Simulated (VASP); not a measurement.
# Mo2As3 in VASP: work function with PBE

Aim: the work function of Mo2As3 with PBE.

Program: VASP 6.6.1. These are calculated values, not measurements. Logs are shortened: lines on timing, memory, paths and dates and some standing lists are left out, and cuts for length are marked.

### Step 1. The cell of the first run

The cell holds a slab with vacuum, 10 atoms: a = 3.325 Å, b = 4.830 Å, c = 24.486 Å, α = 90.00°, β = 90.00°, γ = 110.13°.

### Step 2. Work function, PBE (the (0 0 1) slab of MoAs2, cut from the database cell, not relaxed)

INCAR

```
SYSTEM = Mo2As3
PREC = Accurate ; ENCUT = 520
EDIFF = 1E-6 ; ISMEAR = 0
SIGMA = 0.05 ; LREAL = .False.
LASPH = .True. ; NELM = 80
ALGO = Normal ; ISIF = 2
LWAVE = .False. ; LCHARG = .True.
LDIPOL = .True. ; IDIPOL = 3
DIPOL = 0.5 0.5 0.500 ; GGA = PE
LELF = .True. ; LVHAR = .True.
LVACPOTAV = .True.
```

KPOINTS

```
regular mesh
0
Gamma
  9 9 1
  0 0 0
```

POSCAR

```
Mo2As3
1.0
    3.3245927134      0.0000000000      0.0000000000
   -1.6622963567      4.5349751342      0.0000000000
    0.0000000000      0.0000000000     24.4861036941
Mo As
4 6
Direct
    0.7787213558      0.5574427116      0.3062961790
    0.6401636129      0.2803272257      0.4179008301
    0.1976063245      0.3952126490      0.5820991699
    0.0590485816      0.1180971631      0.6937038210
    0.0682874880      0.1365749759      0.3330947835
    0.3505974807      0.7011949615      0.3911022256
    0.0512999737      0.1025999475      0.4912643264
    0.7864699636      0.5729399273      0.5087356736
    0.4871724567      0.9743449133      0.6088977744
    0.7694824494      0.5389648988      0.6669052165
```

Potentials or basis: VASP PAW PBE potentials, release 64 (Mo_sv, As).

Run with:

```console
cat potpaw_PBE.64/Mo_sv/POTCAR potpaw_PBE.64/As/POTCAR > POTCAR
mpirun -np 1 vasp_std > vasp.out
```

OUTCAR:

```text
SYSTEM = Mo2As3
   PREC = Accurate
   ENCUT = 520
   EDIFF = 1E-6
   ISMEAR = 0
   LREAL = .False.
   LASPH = .True.
   NELM = 80
   ISIF = 2
   GGA = PE

 ion  position               nearest neighbor table
   1  0.779  0.557  0.306-   5 2.61   5 2.61   5 2.71   6 2.74   6 2.74   2 3.01
   2  0.640  0.280  0.418-   7 2.58   7 2.58   8 2.59   6 2.61   6 2.61   6 2.71   5 2.74   5 2.74
                             1 3.01
   3  0.198  0.395  0.582-   8 2.58   8 2.58   7 2.59   9 2.61   9 2.61   9 2.71  10 2.74  10 2.74
                             4 3.01
   4  0.059  0.118  0.694-  10 2.61  10 2.61  10 2.71   9 2.74   9 2.74   3 3.01
   5  0.068  0.137  0.333-   1 2.61   1 2.61   1 2.71   2 2.74   2 2.74
   6  0.351  0.701  0.391-   2 2.61   2 2.61   2 2.71   1 2.74   1 2.74
   7  0.051  0.103  0.491-   8 2.44   2 2.58   2 2.58   3 2.59   8 2.74   8 2.74
   8  0.786  0.573  0.509-   7 2.44   3 2.58   3 2.58   2 2.59   7 2.74   7 2.74
   9  0.487  0.974  0.609-   3 2.61   3 2.61   3 2.71   4 2.74   4 2.74
  10  0.769  0.539  0.667-   4 2.61   4 2.61   4 2.71   3 2.74   3 2.74

  LATTYP: Found a base centered orthorhombic cell.
 ALAT       =     3.3245927134
 B/A-ratio  =     2.7281387677
 C/A-ratio  =     7.3651438853

  Lattice vectors:

 A1 = (   1.6622963567,  -4.5349751342,   0.0000000000)
 A2 = (   1.6622963567,   4.5349751342,   0.0000000000)
 A3 = (   0.0000000000,   0.0000000000,  24.4861036941)

Analysis of symmetry for initial positions (statically):
=====================================================================
 Subroutine PRICEL returns:
 Original cell was already a primitive cell.

 Routine SETGRP: Setting up the symmetry group for a
 base centered orthorhombic supercell.

 Subroutine GETGRP returns: Found  4 space group operations
 (whereof  2 operations were pure point group operations)
 out of a pool of  8 trial point group operations.

The static configuration has the point symmetry C_1h.
 The point group associated with its full space group is C_2h.

Analysis of symmetry for dynamics (positions and initial velocities):
=====================================================================
 Subroutine PRICEL returns:
 Original cell was already a primitive cell.

 Routine SETGRP: Setting up the symmetry group for a
 base centered orthorhombic supercell.

 Subroutine GETGRP returns: Found  4 space group operations
 (whereof  2 operations were pure point group operations)
 out of a pool of  8 trial point group operations.

The dynamic configuration has the point symmetry C_1h.
 The point group associated with its full space group is C_2h.

 Subroutine INISYM returns: Found  4 space group operations
 (whereof  2 operations are pure point group operations),
 and found     1 'primitive' translations

----------------------------------------------------------------------------------------

                                     Primitive cell

  volume of cell :     369.1756

  direct lattice vectors                    reciprocal lattice vectors
     3.324592713  0.000000000  0.000000000     0.300788724  0.110254188  0.000000000
    -1.662296357  4.534975134  0.000000000     0.000000000  0.220508376  0.000000000
     0.000000000  0.000000000 24.486103694     0.000000000  0.000000000  0.040839491

  length of vectors
     3.324592713  4.830034021 24.486103694     0.320358927  0.220508376  0.040839491

  position of ions in fractional coordinates (direct lattice)
     0.778721356  0.557442712  0.306296179
     0.640163613  0.280327226  0.417900830
     0.197606325  0.395212649  0.582099170
     0.059048582  0.118097163  0.693703821
     0.068287488  0.136574976  0.333094784
     0.350597481  0.701194962  0.391102226
     0.051299974  0.102599948  0.491264326
     0.786469964  0.572939927  0.508735674
     0.487172457  0.974344913  0.608897774
     0.769482449  0.538964899  0.666905216

  ion indices of the primitive-cell ions
   primitive index   ion index
                 1           1
                 2           2
                 3           3
                 4           4
                 5           5
                 6           6
                 7           7
                 8           8
                 9           9
                10          10

----------------------------------------------------------------------------------------

 KPOINTS: regular mesh

Automatic generation of k-mesh.
 Grid dimensions read from file:
 generate k-points for:    9    9    1

 Generating k-lattice:

  Cartesian coordinates                     Fractional coordinates (reciprocal lattice)
     0.033420969  0.012250465  0.000000000     0.111111111 -0.000000000  0.000000000
     0.000000000  0.024500931  0.000000000     0.000000000  0.111111111  0.000000000
     0.000000000  0.000000000  0.040839491     0.000000000  0.000000000  1.000000000

  Length of vectors
     0.035595436  0.024500931  0.040839491

  Shift w.r.t. Gamma in fractional coordinates (k-lattice)
     0.000000000  0.000000000  0.000000000

 Subroutine IBZKPT returns following result:
 ===========================================

 Found     25 irreducible k-points:

 Following reciprocal coordinates:
            Coordinates               Weight
  0.000000  0.000000  0.000000      1.000000
  0.111111  0.000000  0.000000      4.000000
  0.222222  0.000000  0.000000      4.000000
  0.333333 -0.000000  0.000000      4.000000
  0.444444  0.000000  0.000000      4.000000
  0.000000  0.111111  0.000000      2.000000
[... 16 lines left out ...]
  0.333333  0.333333  0.000000      2.000000
  0.000000  0.444444  0.000000      2.000000
   k-points           NKPTS =     25   k-points in BZ     NKDIM =     25   number of bands    NBANDS=     51
   number of dos      NEDOS =    301   number of ions     NIONS =     10
   total plane-waves  NPLWV = 193536
   dimension x,y,z NGX =    28 NGY =   36 NGZ =  192
   dimension x,y,z NGXF=    56 NGYF=   72 NGZF=  384
   ions per type =               4   6
   NGX,Y,Z   is equivalent  to a cutoff of  14.00, 12.39, 13.04 a.u.
   NGXF,Y,Z  is equivalent  to a cutoff of  28.00, 24.78, 26.07 a.u.
 SYSTEM =  Mo2As3
   PREC   = accura    normal or accurate (medium, high low for compatibility)
   ISTART =      0    job   : 0-new  1-cont  2-samecut
   ICHARG =      2    charge: 1-file 2-atom 10-const
   ISPIN  =      1    spin polarized calculation?
   LNONCOLLINEAR =      F non collinear calculations
   LSORBIT =      F    spin-orbit coupling
   LASPH  =      T    aspherical Exc in radial PAW
   ENCUT  =  520.0 eV  38.22 Ry    6.18 a.u.   6.18  8.98 45.53*2*pi/ulx,y,z
   NELM   =     80;   NELMIN=  2; NELMDL= -5     # of ELM steps
   EDIFF  = 0.1E-05   stopping-criterion for ELM
   LREAL  =      F    real-space projection
   EDIFFG = 0.1E-04   stopping-criterion for IOM
   NSW    =      0    number of steps for IOM
   IBRION =     -1    ionic relax: 0-MD 1-quasi-New 2-CG
   NFREE  =      0    steps in history (QN), initial steepest desc. (CG)
   ISIF   =      2    stress and relaxation
   ISYM   =      2    0-nonsym 1-usesym 2-fastsym
   POTIM  = 0.5000    time-step for ionic-motion
   TEBEG  =    0.0;   TEEND  =   0.0 temperature during run
   PSTRESS=    0.0 pullay stress
   NELECT =      86.0000    total number of electrons
   NUPDOWN=      -1.0000    fix difference up-down
   EMIN   =  10.00;   EMAX   =-10.00  energy-range for DOS
[... 5 lines left out ...]
     AMIX     =   0.40;   BMIX     =  1.00
     AMIX_MAG =   1.60;   BMIX_MAG =  1.00
  volume/ion in A,a.u.               =      36.92       249.13
  Fermi-wavevector in a.u.,A,eV,Ry     =   1.007310  1.903541 13.805480  1.014674
  Thomas-Fermi vector in A             =   2.140107
   LORBIT       =      0    0 simple, 1 ext, 2 COOP (PROOUT), +10 PAW based schemes
   GGA     = PE    functional components
[... 5 lines left out ...]
 non-spin polarized calculation
 Gauss-broadening in eV      SIGMA  =   0.05
  energy-cutoff  :      520.00
  volume of cell :      369.18
 maximum number of plane-waves:      9976
 NGX is ok and might be reduce to    28
   NGX = 13   NGY = 17   NGZ = 91

 number of electron      86.0000002 magnetization

 dipolmoment           0.000000      0.000000     -0.000001 electrons x Angstroem

 Free energy of the ion-electron system (eV)
  ---------------------------------------------------
  ext. energy  EPLUGINS =         0.00000000
  ---------------------------------------------------
  free energy    TOTEN  =       -69.27007830 eV

  energy without entropy =      -69.25288125  energy(sigma->0) =      -69.26147978

 E-fermi :   2.2306     XC(G=0):  -6.2388

 val. band max:        2.2251507460   @ k =   0.3333   0.2222   0.0000
 cond. band min:       2.2402365103   @ k =  -0.2222   0.1111   0.0000
 fundamental gap:      0.0150857643
 Fermi energy:         2.2306395372

 k-point     1 :       0.0000    0.0000    0.0000
  band No.  band energies     occupation
      1     -58.8848      2.00000
      2     -58.8844      2.00000
      3     -58.6154      2.00000
      4     -58.6154      2.00000
      5     -33.0841      2.00000
      6     -33.0722      2.00000
[... 43 lines left out ...]
     50       4.5578      0.00000
     51       4.6205      0.00000

 k-point     2 :       0.1111    0.0000    0.0000
  band No.  band energies     occupation
      1     -58.8835      2.00000
      2     -58.8832      2.00000
      3     -58.6143      2.00000
      4     -58.6142      2.00000
      5     -33.0807      2.00000
      6     -33.0695      2.00000
[... 43 lines left out ...]
     50       3.9617      0.00000
     51       4.2339      0.00000

 k-point     3 :       0.2222    0.0000    0.0000
  band No.  band energies     occupation
      1     -58.8803      2.00000
      2     -58.8800      2.00000
      3     -58.6113      2.00000
      4     -58.6113      2.00000
      5     -33.0719      2.00000
      6     -33.0629      2.00000
[... 43 lines left out ...]
     50       3.7705      0.00000
     51       3.9985      0.00000
[... 1027 lines left out ...]
 k-point    23 :       0.3333    0.3333    0.0000
  band No.  band energies     occupation
      1     -58.8766      2.00000
      2     -58.8764      2.00000
      3     -58.6080      2.00000
      4     -58.6080      2.00000
      5     -33.0897      2.00000
      6     -33.0891      2.00000
[... 43 lines left out ...]
     50       3.5470      0.00000
     51       3.7213      0.00000

 k-point    24 :       0.0000    0.4444    0.0000
  band No.  band energies     occupation
      1     -58.8847      2.00000
      2     -58.8843      2.00000
      3     -58.6154      2.00000
      4     -58.6153      2.00000
      5     -33.0833      2.00000
      6     -33.0719      2.00000
[... 43 lines left out ...]
     50       3.8533      0.00000
     51       4.1898      0.00000

 [... further k-points ...]

------------------------ aborting loop because EDIFF is reached ----------------------------------------

  FORCE on cell =-STRESS in cart. coord.  units (eV):
  Direction    XX          YY          ZZ          XY          YZ          ZX
  --------------------------------------------------------------------------------------
  -------------------------------------------------------------------------------------
  Total       -5.8289443     -2.9025085     -4.7942440      0.0000000     -1.4092589      0.0000000
  in kB      -25.2969080    -12.5965332    -20.8064351      0.0000000     -6.1160118      0.0000000
  external PRESSURE =     -19.5666254 kB  Pullay stress =       0.0000000 kB

 VOLUME and BASIS-vectors are now :
 -----------------------------------------------------------------------------
  energy-cutoff  :      520.00
  volume of cell :      369.18
      direct lattice vectors                 reciprocal lattice vectors
     3.324592713  0.000000000  0.000000000     0.300788724  0.110254188  0.000000000
    -1.662296357  4.534975134  0.000000000     0.000000000  0.220508376  0.000000000
     0.000000000  0.000000000 24.486103694     0.000000000  0.000000000  0.040839491

 POSITION                                       TOTAL-FORCE (eV/Angst)
 -----------------------------------------------------------------------------------
      1.66230      2.52799      7.50000         0.000000      0.015402      2.033405
      1.66230      1.27128     10.23276         0.000000     -0.268136     -0.348404
      0.00000      1.79228     14.25334         0.000000      0.268136      0.348404
      0.00000      0.53557     16.98610        -0.000000     -0.015402     -2.033405
      0.00000      0.61936      8.15619         0.000000      0.235499     -1.072193
     -0.00000      3.17990      9.57657         0.000000      0.071729     -0.807584
     -0.00000      0.46529     12.02915         0.000000      0.081346     -0.118829
      1.66230      2.59827     12.45695         0.000000     -0.081346      0.118829
      0.00000      4.41863     14.90953         0.000000     -0.071729      0.807584
      1.66230      2.44419     16.32991        -0.000000     -0.235499      1.072193
 -----------------------------------------------------------------------------------
    total drift:                               -0.000010      0.000019     -0.000060

  FREE ENERGIE OF THE ION-ELECTRON SYSTEM (eV)
  ---------------------------------------------------
  free  energy   TOTEN  =       -69.2700782990 eV

  energy  without entropy=      -69.2528812534  energy(sigma->0) =      -69.26147978

 vacuum level on the upper side and lower side of the slab         5.878         5.878
```

Run time: 11 min. Hardware: 1 thread of Intel Xeon 6975P-C (Granite Rapids), shared host; peak memory 0.69 GiB.

What came out:

| Item | Value |
| --- | --- |
| Free energy | -69.2701 eV |
| Largest force | 2.033 eV/Å |
| Band gap on the k mesh | none (metal or under the smearing width) |
| Work function of the upper face | 3.65 eV |
| Work function of the lower face | 3.65 eV |

Forces on the atoms (eV/Å):
```
Mo   0.000  0.015  2.033
Mo   0.000 -0.268 -0.348
Mo   0.000  0.268  0.348
Mo   0.000 -0.015 -2.033
As   0.000  0.235 -1.072
As   0.000  0.072 -0.808
As   0.000  0.081 -0.119
As   0.000 -0.081  0.119
As   0.000 -0.072  0.808
As   0.000 -0.235  1.072
```
